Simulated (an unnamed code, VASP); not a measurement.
## Cross-check of GeS between VASP and the unnamed code

One calculation is typed for both programs; each brings its own data sets. How far apart do they land? The two relaxations start from unlike cells of this crystal (the structure described is the unnamed code's start), so only their ends are compared.

Method: plane waves, with VASP 6.6.1 beside it; PBE with D4, in the unnamed code.

### 1. The structure

The structure is orthorhombic, space group Pnma (No. 62). The conventional cell has a = 10.481 Å, b = 3.646 Å, c = 4.299 Å, α = 90.00°, β = 90.00°, γ = 90.00°. Nearest to Ge lie 3 S at 2.44 to 2.45 Å. Nearest to S lie 3 Ge at 2.44 to 2.45 Å. Farther neighbours and most contacts between anions are not listed.

Structure file:

```cif
data_structure
_symmetry_space_group_name_H-M 'Pnma'
_symmetry_Int_Tables_number 62
_cell_length_a 10.4810
_cell_length_b 3.6460
_cell_length_c 4.2990
_cell_angle_alpha 90.000
_cell_angle_beta 90.000
_cell_angle_gamma 90.000
_cell_volume 164.28
loop_
_atom_site_label
_atom_site_type_symbol
_atom_site_symmetry_multiplicity
_atom_site_Wyckoff_symbol
_atom_site_fract_x
_atom_site_fract_y
_atom_site_fract_z
_atom_site_occupancy
Ge1 Ge 4 c 0.12210 0.25000 0.12770 1
S1 S 4 c 0.84950 0.25000 0.50230 1
```

### 2. VASP: relaxation of cell and atoms, PBE with D4

The relaxed volume is the usual yardstick between codes: in a stiff, nearly cubic crystal its relative difference is about their pressure difference at one cell divided by the bulk modulus.

Lines of VASP's logs that name or quote its potential files are left out.

INCAR

```
SYSTEM = GeS
PREC = Accurate
ENCUT = 500
EDIFF = 1E-07
NELM = 120
ISMEAR = 0
SIGMA = 0.02
LREAL = .FALSE.
ALGO = Normal
GGA = PE
IVDW = 13
NBANDS = 49
LORBIT = 11
LWAVE = .FALSE.
LCHARG = .FALSE.
ISIF = 3
IBRION = 2
NSW = 80
EDIFFG = -0.005
LASPH = .TRUE.
GGA_COMPAT = .FALSE.
NELMIN = 4
EFERMI = MIDGAP
KPAR = 2
```

POSCAR

```
GeS
1.0
   10.3999763417      0.0000000000      0.0000000000
    0.0000000000      3.6662340512      0.0000000000
    0.0000000000      0.0000000000      4.2029939220
Ge S
4 4
Direct
    0.1206594715      0.2500000000      0.1217855070
    0.3793405285      0.7500000000      0.6217855070
    0.6206594715      0.2500000000      0.3782144930
    0.8793405285      0.7500000000      0.8782144930
    0.8513126419      0.2500000000      0.4970745142
    0.6486873581      0.7500000000      0.9970745142
    0.3513126419      0.2500000000      0.0029254858
    0.1486873581      0.7500000000      0.5029254858
```

KPOINTS

```
Automatic mesh
0
Gamma
2 6 6
0 0 0
```

The projector-augmented-wave data sets are Ge_d and S (PBE family, release 64).

The run is started by

```
> mpirun -np 2 vasp_std
```

Numbers of over 12 decimals in the logs are rounded to 6 here.

Output:

```text
[banner, memory and clock lines left out]
running    2 mpi-ranks, on    1 nodes
 distrk:  each k-point on    1 cores,    2 groups
 distr:  one band on    1 cores,    1 groups

 POSCAR found type information on POSCAR GeS
 POSCAR found :  2 types and       8 ions
 LDA part: xc-table for (Slater+PW92), standard interpolation
 POSCAR, INCAR and KPOINTS ok, starting setup
 FFT: planning ... GRIDC
 FFT: planning ... GRID_SOFT
 FFT: planning ... GRID
 WAVECAR not read
 entering main loop
       N       E                     dE             d eps       ncg     rms          rms(c)
DAV:   1     0.930051359016E+03    0.93005E+03   -0.35616E+04  4009   0.361E+03
DAV:   2     0.151335743735E+03   -0.77872E+03   -0.74594E+03  3136   0.979E+02
DAV:   3    -0.216372119071E+02   -0.17297E+03   -0.16463E+03  3552   0.233E+02
DAV:   4    -0.367524299479E+02   -0.15115E+02   -0.14847E+02  3870   0.744E+01
DAV:   5    -0.372662950018E+02   -0.51387E+00   -0.51147E+00  3716   0.141E+01    0.134E+01
DAV:   6    -0.365293774334E+02    0.73692E+00   -0.15637E+00  4429   0.667E+00    0.867E+00
DAV:   7    -0.365286979944E+02    0.67944E-03   -0.66398E-01  4114   0.302E+00    0.187E+00
DAV:   8    -0.365171269735E+02    0.11571E-01   -0.83400E-02  4233   0.201E+00    0.405E-01
DAV:   9    -0.365176075415E+02   -0.48057E-03   -0.10270E-02  3796   0.623E-01    0.143E-01
DAV:  10    -0.365177083411E+02   -0.10080E-03   -0.79539E-04  3831   0.145E-01    0.674E-02
DAV:  11    -0.365177593375E+02   -0.50996E-04   -0.84983E-05  4322   0.604E-02    0.226E-02
DAV:  12    -0.365177591827E+02    0.15477E-06   -0.24274E-05  3899   0.231E-02    0.884E-03
DAV:  13    -0.365177606164E+02   -0.14337E-05   -0.63278E-06  3921   0.165E-02    0.429E-03
DAV:  14    -0.365177605944E+02    0.22021E-07   -0.85268E-07  3131   0.599E-03
   1 F= -.39660532E+02 E0= -.39660532E+02  d E =-.396605E+02
[...]
2 F= -.39660553E+02 E0= -.39660553E+02  d E =-.214831E-04
[...]
3 F= -.39660554E+02 E0= -.39660554E+02  d E =-.217630E-04
 curvature:  -0.31 expect dE=-0.791E-05 dE for cont linesearch -0.185E-07
 trial: gam= 0.42045 g(F)=  0.122E-04 g(S)=  0.134E-04 ort = 0.184E-05 (trialstep = 0.975E+00)
 search vector abs. value=  0.370E-04
 bond charge predicted
       N       E                     dE             d eps       ncg     rms          rms(c)
DAV:   1    -0.365158167933E+02    0.29046E-04   -0.35390E-03  3604   0.318E-01    0.497E-02
DAV:   2    -0.365157948589E+02    0.21934E-04   -0.18778E-04  4247   0.149E-01    0.297E-02
DAV:   3    -0.365157762787E+02    0.18580E-04   -0.17710E-05  4974   0.478E-02    0.112E-02
DAV:   4    -0.365157752187E+02    0.10600E-05   -0.12298E-05  4284   0.238E-02    0.315E-03
DAV:   5    -0.365157754297E+02   -0.21099E-06   -0.18474E-06  3490   0.125E-02    0.218E-03
DAV:   6    -0.365157754963E+02   -0.66584E-07   -0.10115E-07  1836   0.231E-03
   4 F= -.39660577E+02 E0= -.39660577E+02  d E =-.237341E-04
 trial-energy change:   -0.000024  1 .order   -0.000022   -0.000026   -0.000018
 step:   1.5955(harm=  3.1719)  dis= 0.00049  next Energy=   -39.660584 (dE=-0.299E-04)
 reached required accuracy - stopping structural energy minimisation
```

Parts of OUTCAR (step 2):

```text
ion  position               nearest neighbor table
   1  0.121  0.250  0.122-   7 2.45   8 2.45   8 2.45
   2  0.379  0.750  0.622-   8 2.45   7 2.45   7 2.45
   3  0.621  0.250  0.378-   5 2.45   6 2.45   6 2.45
   4  0.879  0.750  0.878-   6 2.45   5 2.45   5 2.45
   5  0.851  0.250  0.497-   3 2.45   4 2.45   4 2.45
   6  0.649  0.750  0.997-   4 2.45   3 2.45   3 2.45
   7  0.351  0.250  0.003-   1 2.45   2 2.45   2 2.45
   8  0.149  0.750  0.503-   2 2.45   1 2.45   1 2.45

  LATTYP: Found a simple orthorhombic cell.
 ALAT       =     3.6662340512
 B/A-ratio  =     1.1464063296
 C/A-ratio  =     2.8366918741

 Subroutine GETGRP returns: Found  8 space group operations
 (whereof  2 operations were pure point group operations)

The static configuration has the point symmetry S_2 .
 The point group associated with its full space group is D_2h.

 Found     32 irreducible k-points:

   k-points           NKPTS =     32   k-points in BZ     NKDIM =     32   number of bands    NBANDS=     49

   dimension x,y,z NGX =    80 NGY =   28 NGZ =   32
   dimension x,y,z NGXF=   160 NGYF=   56 NGZF=   64

   ENCUT  =  500.0 eV  36.75 Ry    6.06 a.u.  18.96  6.68  7.66*2*pi/ulx,y,z

   NELECT =      80.0000    total number of electrons

 k-points in reciprocal lattice and weights: Automatic mesh
   0.00000000  0.00000000  0.00000000       0.014
   0.50000000  0.00000000  0.00000000       0.014
   0.00000000  0.16666667  0.00000000       0.028
   0.50000000  0.16666667  0.00000000       0.028
   0.00000000  0.33333333  0.00000000       0.028
   0.50000000  0.33333333  0.00000000       0.028
   0.00000000  0.50000000  0.00000000       0.014
   0.50000000  0.50000000  0.00000000       0.014
   0.00000000  0.00000000  0.16666667       0.028
[...]
0.00000000  0.50000000  0.50000000       0.014
   0.50000000  0.50000000  0.50000000       0.014

 average (electrostatic) potential at core
       1 -73.8425       2 -73.8425       3 -73.8425       4 -73.8425       5 -86.2693
       6 -86.2693       7 -86.2693       8 -86.2693

 E-fermi :   5.7715

 k-point     1 :       0.0000    0.0000    0.0000
  band No.  band energies     occupation
    ...
     36       3.1863      2.00000
     37       3.5780      2.00000
     38       4.3195      2.00000
     39       4.4249      2.00000
     40       5.1431      2.00000
     41       6.2553      0.00000
     42       7.9727      0.00000
     43       8.1297      0.00000
     44       8.3724      0.00000
     45       8.4955      0.00000
    ...

 k-point     2 :       0.5000    0.0000    0.0000
  band No.  band energies     occupation
    ...
     36       3.0577      2.00000
     37       3.3010      2.00000
     38       3.3010      2.00000
     39       4.8468      2.00000
     40       4.8468      2.00000
     41       7.7577      0.00000
     42       7.7577      0.00000
     43       7.9516      0.00000
     44       7.9516      0.00000
     45       9.2753      0.00000
    ...

 k-point     3 :       0.0000    0.1667    0.0000
  band No.  band energies     occupation
    ...
     36       3.1718      2.00000
     37       3.3318      2.00000
     38       4.4751      2.00000
     39       4.7414      2.00000
     40       4.9263      2.00000
     41       6.4930      0.00000
     42       7.5774      0.00000
     43       8.2351      0.00000
     44       8.5067      0.00000
     45       8.7696      0.00000
    ...

  DFT-D4 for vdW energy calculation

  Edisp (eV):   -3.14480

  Total       0.00724     0.02121    -0.01249     0.00000    -0.00000     0.00000
  in kB       0.07242     0.21225    -0.12496     0.00000    -0.00000     0.00000
  external pressure =        0.05 kB  Pullay stress =        0.00 kB

  energy-cutoff  :      500.00
  volume of cell :      160.13
      direct lattice vectors                 reciprocal lattice vectors
    10.395048697  0.000000000  0.000000000     0.096199646  0.000000000  0.000000000
     0.000000000  3.667112216 -0.000000000     0.000000000  0.272694137 -0.000000000
     0.000000000  0.000000000  4.200767117     0.000000000  0.000000000  0.238051759

 POSITION                                       TOTAL-FORCE (eV/Angst)
 -----------------------------------------------------------------------------------
      1.25422      0.91678      0.51119        -0.001568     -0.000000     -0.004366
      3.94330      2.75033      2.61157         0.001568     -0.000000     -0.004366
      6.45175      0.91678      1.58920        -0.001568      0.000000      0.004366
      9.14082      2.75033      3.68958         0.001568      0.000000      0.004366
      8.84985      0.91678      2.08820         0.004066      0.000000      0.000528
      6.74273      2.75033      4.18858        -0.004066      0.000000      0.000528
      3.65232      0.91678      0.01219         0.004066     -0.000000     -0.000528
      1.54520      2.75033      2.11257        -0.004066     -0.000000     -0.000528
 -----------------------------------------------------------------------------------
    total drift:                               -0.000000      0.000000     -0.000000

  FREE ENERGIE OF THE ION-ELECTRON SYSTEM (eV)
  ---------------------------------------------------
  free  energy   TOTEN  =       -39.6605774983 eV

  energy  without entropy=      -39.6605774983  energy(sigma->0) =      -39.66057750

 reached required accuracy - stopping structural energy minimisation

 total charge
# of ion       s       p       d       tot
------------------------------------------
    1        1.311   0.800  10.043  12.154
    2        1.311   0.800  10.043  12.154
    3        1.311   0.800  10.043  12.154
    4        1.311   0.800  10.043  12.154
    5        1.354   2.345   0.000   3.699
    6        1.354   2.345   0.000   3.699
    7        1.354   2.345   0.000   3.699
    8        1.354   2.345   0.000   3.699
--------------------------------------------------
tot         10.659  12.581  40.171  63.411

[... 3 further parts left out ...]
```

CONTCAR:

```
GeS
   1.00000000000000
    10.3950486967043378    0.0000000000000000    0.0000000000000000
     0.0000000000000000    3.6671122159314344   -0.0000000000000000
     0.0000000000000000    0.0000000000000000    4.2007671173969889
  Ge              S
     4     4
Direct
     0.1206559337709210    0.2500000000000000    0.1216890816893866
     0.3793440662290790    0.7500000000000000    0.6216890816893865
     0.6206559337709210    0.2500000000000000    0.3783109183106133
     0.8793440662290790    0.7500000000000000    0.8783109183106135
     0.8513520072591851    0.2500000000000000    0.4970991236880720
     0.6486479927408149    0.7500000000000000    0.9970991236880721
     0.3513520072591853    0.2500000000000000    0.0029008763119279
     0.1486479927408148    0.7500000000000000    0.5029008763119279
```

### 3. The unnamed code: relaxation of cell and atoms, PBE with D4

The unnamed code runs on its default PAW (the set named soft_2) files.

Its own start cell and the same functional, mesh and smearing now go to the unnamed code, which takes its cutoff from its data sets.

input.yaml

```yaml
crystal:
  lattice:
    - [10.481, 0.0, 0.0]
    - [0.0, 3.646, 0.0]
    - [0.0, 0.0, 4.299]
  atoms:
    - { symbol: Ge, position: [0.1221, 0.25, 0.1277] }
    - { symbol: Ge, position: [0.3779, 0.75, 0.6277] }
    - { symbol: Ge, position: [0.6221, 0.25, 0.3723] }
    - { symbol: Ge, position: [0.8779, 0.75, 0.8723] }
    - { symbol: S, position: [0.8495, 0.25, 0.5023] }
    - { symbol: S, position: [0.6505, 0.75, 0.0023] }
    - { symbol: S, position: [0.3495, 0.25, 0.9977] }
    - { symbol: S, position: [0.1505, 0.75, 0.4977] }
kpoints:
  mp_grid: { grid: [2, 6, 6] }
hamiltonian:
  xc: pbe
  dispersion: d4
scf:
  occupations: { method: gaussian, width: 0.02 }
output:
  forces: true
  stress: true
  eigenvalues: true
relax:
  adjacent_minimum: "off"
  f_tol: 0.005
  max_steps: 60
  cell: { stress_tol: 0.03 }
```

The run is started by

```
> dft run input.yaml --threads 4 --pin off --max-ram 16384MiB --backend cpu --events-out ev --progress --plain --runs-dir out
```

Output:

```text
Engine: dft, aarch64-unknown-linux-gnu
Pseudopotentials: kind: paw
Pseudopotential: Ge, paw, valence charge 14, recommended cutoff 420 eV (normal), Ge.paw
Pseudopotential: S, paw, valence charge 6, recommended cutoff 420 eV (normal), S.paw
Functional definition: PBE
  parameter kappa = 0.804
  parameter beta = 0.066725
  exchange = pbe_x(kappa = kappa, mu = beta*pi^2/3)
  correlation = pbe_c(beta = beta)
Crystal: 8 atoms, lattice volume = 164.281 Å³
Basis set: ecut = 420 eV, 3225 PW (Γ), exchange–correlation on 144×50×60 points (8 copies of the dense FFT grid, shifted against one another)
Bands: 48, of which v1, the nominal top of the filled ones, is band 40 counted from 1 (39 counted from 0)
Symmetry: 8 space group operations
Space group: Pnma (ITA 62), of the structure as read, at distance tolerance 5.5e-5 Å
k-points: 32 of 72
Non-local potential: Ge, projectors of the file, l = 0: 2, l = 1: 2, l = 2: 3, l = 3: 1
Non-local potential: S, projectors of the file, l = 0: 2, l = 1: 2, l = 2: 2
PAW form: soft (Blöchl's): semilocal exchange-correlation on the pseudo side does not see the compensation charge
PAW one-centre angular grid: Ge, 590 points (default); XC on 64 Gauss nodes
PAW one-centre angular grid: S, 110 points (default); XC on 64 Gauss nodes
Initial density: superposition of atomic densities (neutral atoms: chi_scale 0, normalization atom), corrected by the library's trained network
Initial wavefunctions: pseudopotential atomic-orbital guess
Functional: x = pbe(κ = 0.804, μ = 0.219515), c = pbe(β = 0.066725)
SCF iter   1: F=—  HF=-20793.324791 eV  |F-HF|=—  |Δ(HF+E_count)|=         —  Δρ=1.80e-3  dr2=8.92e-3  ethr=1.77e-3  ⟨swp⟩=6.5  Hψ=5910  notcnv=0
preconditioner: auto → Resta (q_TF=auto, 2.420 Å⁻¹)  ε∞=3.0  [insulator: Δε(μ)=1.106 eV  Ē_g=18.222 eV  σ=0.020 eV  W_gap=1.00  n_scr=44 (ndim 8)  ℏωp=25.9 eV  f_vac=0.000  D(μ)=0.00/eV (n_scr^D=0)  ε∞_Penn≈3.0]
SCF iter   2: F=—  HF=-20793.321427 eV  |F-HF|=—  |Δ(HF+E_count)|=   3.36e-3  Δρ=7.65e-4  dr2=9.05e-4  ethr=1.11e-5  ⟨swp⟩=2.3  Hψ=2438  notcnv=0  defer=101
SCF iter   3: F=—  HF=-20793.321775 eV  |F-HF|=—  |Δ(HF+E_count)|=   3.47e-4  Δρ=2.82e-4  dr2=9.26e-5  ethr=1.13e-6  ⟨swp⟩=2.9  Hψ=2619  notcnv=0  defer=101
SCF iter   4: F=—  HF=-20793.322164 eV  |F-HF|=—  |Δ(HF+E_count)|=   3.89e-4  Δρ=8.23e-5  dr2=8.36e-6  ethr=1.16e-7  ⟨swp⟩=2.0  Hψ=2715  notcnv=0  defer=101
SCF iter   5: F=—  HF=-20793.322166 eV  |F-HF|=—  |Δ(HF+E_count)|=   2.46e-6  Δρ=2.28e-5  dr2=7.66e-7  ethr=1.04e-8  ⟨swp⟩=2.0  Hψ=2715  notcnv=0  defer=101
SCF iter   6: F=-20793.322167 eV  HF=-20793.322167 eV  |F-HF|=9.83e-8  |Δ(HF+E_count)|=   6.31e-7  Δρ=7.35e-6  dr2=6.39e-8  ethr=1.25e-10  ⟨swp⟩=8.2  Hψ=6085  notcnv=0
SCF 1 converged in 6 iterations: F = -20793.322167 eV  dr2 = 6.39e-8
  greatest PAW one-centre occupation: 0.998 electrons in one spin orbital (limit 2), on the Ge atom at site 3 (counted from 0), in its partial waves of l = 2
relax step   1: F+E_penalty+E_count = -20793.32216682 eV  Δ(F+E_penalty+E_count) = +0.000e0 eV  max|allowed force component| = 9.593e-2 eV/Å  Δτ_max = 0.0000 Å  P = -0.150 GPa  Ω = 164.281 Å³  (6 SCF iters, dr2 threshold 1.00e-7 eV, accepted)
[...]
relax step   8: F+E_penalty+E_count = -20793.34087339 eV  Δ(F+E_penalty+E_count) = -9.196e-4 eV  max|allowed force component| = 2.870e-3 eV/Å  Δτ_max = 0.0112 Å  P = -0.009 GPa  Ω = 160.429 Å³  energy of the carried Pulay correction = +4.857e-4 eV  (9 SCF iters, accepted)
[...]
relax step   9: F+E_penalty+E_count = -20793.34040050 eV  Δ(F+E_penalty+E_count) = +4.729e-4 eV  max|allowed force component| = 2.870e-3 eV/Å  Δτ_max = 0.0000 Å  P = -0.008 GPa  Ω = 160.429 Å³  stress off target by 1.14e-2 GPa  SCF on the basis re-selected at this cell (its energy is not comparable with the rows above)  (6 SCF iters)
basis re-selected at this cell: Δ(F+E_penalty+E_count) = +4.729e-4 eV, ΔP = +0.000 GPa vs the last step (what re-selecting the basis moved, of the pressure what is left beyond the Pulay correction that the steps carried, after the strain that the cell walked since its last selection, with what the two solves' SCF thresholds leave and, on support functions, any second-order correction that the steps lacked; it is no m [...]
SCF converged after 6 iterations
Free energy (F): -20793.340400 eV
Harris-Foulkes:  -20793.340400 eV  (|F-HF|=7.28e-12)
Internal energy: -20793.340400 eV  (E = F + TS)
E sigma→0 (E₀):  -20793.340400 eV
Fermi energy:    8.394093 eV
--- Per-component energies (eV) ---
  E_band       = -576.101136
  E_kinetic    = 865.973857
  E_local      = -10130.983264  (includes V_loc(G=0)·N_el)
  E_nonlocal   = 1772.055108
  E_hartree    = 4379.837804
  E_xc         = -690.319854
  E_vxc        = -606.807943  (∫ρ·V_xc dr)
  E_paw        = -10461.541808  (= ΣΔE_a)
  E_vpaw       = -1236.015646  (= ΣTr[D̂ρ^β])
  E_aug_tail   = 0.001241  (compensation charges beyond the density's cutoff)
  E_ewald      = -6525.222386
  E_disp       = -3.141098  (pairwise vdW)
  E_smearing   = -0.000000  (= −TS)
  E_closure    = -0.000000  (closes the sum)
  Σ components = -20793.340400   (vs F -20793.340400, Δ=0.00e0)
--- Forces (eV/Å), atoms counted from 1 ---
  atom   1  Ge    -0.00079897     0.00000000    -0.00110597
  atom   2  Ge     0.00079897     0.00000000    -0.00110597
  atom   3  Ge    -0.00079897     0.00000000     0.00110597
  atom   4  Ge     0.00079897     0.00000000     0.00110597
  atom   5  S      0.00287045     0.00000000    -0.00028421
  atom   6  S     -0.00287045     0.00000000    -0.00028421
  atom   7  S      0.00287045     0.00000000     0.00028421
  atom   8  S     -0.00287045     0.00000000     0.00028421
  max |Σ_I F_I| component: 1.30e-18 eV/Å
--- Stress (GPa, compression-positive) ---
       -0.011068       0.000000       0.000000
        0.000000      -0.002639      -0.000000
        0.000000      -0.000000      -0.011405
  P = ⅓ Tr σ = -0.0084 GPa (-0.084 kbar)
--- Band table (eV; the first three rows and the last of 32) ---
  k-point 0: bands = [... 36 lower, 6.2021, 6.9347, 7.0609, 7.7693, 8.8842, 10.5910, 10.7464, 10.9959, ... 4 higher]
  k-point 1: bands = [... 36 lower, 6.2804, 6.6267, 7.4272, 7.6915, 9.0096, 10.2963, 10.7899, 10.8002, ... 4 higher]
  k-point 2: bands = [... 36 lower, 6.3757, 7.4300, 7.4676, 7.9037, 9.3982, 9.6649, 9.9451, 10.3973, ... 4 higher]
  k-point 31: bands = [... 36 lower, 6.3694, 6.3694, 6.3694, 6.3694, 10.7045, 10.7045, 10.7045, 10.7045, ... 4 higher]
--- Relaxed structure (8 steps of the walk, 5 accepted, 1 SCFs on fresh bases) ---
  F+E_penalty+E_count = -20793.34040050 eV   max|allowed force component| = 2.870e-3 eV/Å   (the final SCF, on the basis selected at the relaxed cell)
  cell:  # Å, volume = 160.4288 Å³
    - [10.404803, 0, 0]
    - [0, 3.671628, -3.2652715838428787e-18]
    - [0, -3.850082978316111e-18, 4.199426]
  atoms:
    - { symbol: Ge, position: [0.120768, 0.25, 0.121158] }
    - { symbol: Ge, position: [0.379232, 0.750000, 0.621158] }
    - { symbol: Ge, position: [0.620768, 0.25, 0.378842] }
    - { symbol: Ge, position: [0.879232, 0.750000, 0.878842] }
    - { symbol: S, position: [0.851279, 0.25, 0.497676] }
    - { symbol: S, position: [0.648721, 0.750000, -0.00232431] }
    - { symbol: S, position: [0.351279, 0.25, 1.002324] }
    - { symbol: S, position: [0.148721, 0.750000, 0.502324] }
```

Wall time 43 s (4 threads of Arm Neoverse V1, shared host); peak memory 0.63 GiB.

### 4. Side by side

Known differences besides the potentials themselves: the cutoff is 420 eV in the unnamed code and 500 eV in VASP; the unnamed code adds a Pulay correction to the stress that steers its cell, VASP none. Total energies have different zeros and are not compared.

Compared:

```tsv
quantity	unnamed code	VASP	difference
volume (Å³)	160.43	160.13	+0.19 %
edge a after relaxation, in the typed setting (Å)	10.405	10.395	+0.09 %
edge b after relaxation, in the typed setting (Å)	3.672	3.667	+0.12 %
edge c after relaxation, in the typed setting (Å)	4.199	4.201	-0.03 %
```

### 5. Outcome

| Item | Value |
| --- | --- |
| difference in volume (relaxation of cell and atoms, PBE with D4) | 0.19 % |

What this shows: The difference in volume is 0.19 % (relaxation of cell and atoms, PBE with D4), within the 1.2 % picked in this series as the mark of a large difference, as far as the stopping tolerances let one tell. 1 further pair of this series is not shown here. Such differences can come from data sets, numerical settings and the points named under the comparisons, not from the functional's error against experiment.

[Lines on the potential files, build, host, timing and source positions are cut from VASP's logs without a mark.]

[Logs are printed without paths, hosts, clocks, repeated set-up lines and the standing remarks that a program may print on its own settings, such as how far it seeks lower states.]

[Hosts, paths, dates, database ids (printed as entryN), source tags and the programs' standing remarks are cut or masked in the printed files.]

[VASP runs that did not converge can be left out without a line of their own.]
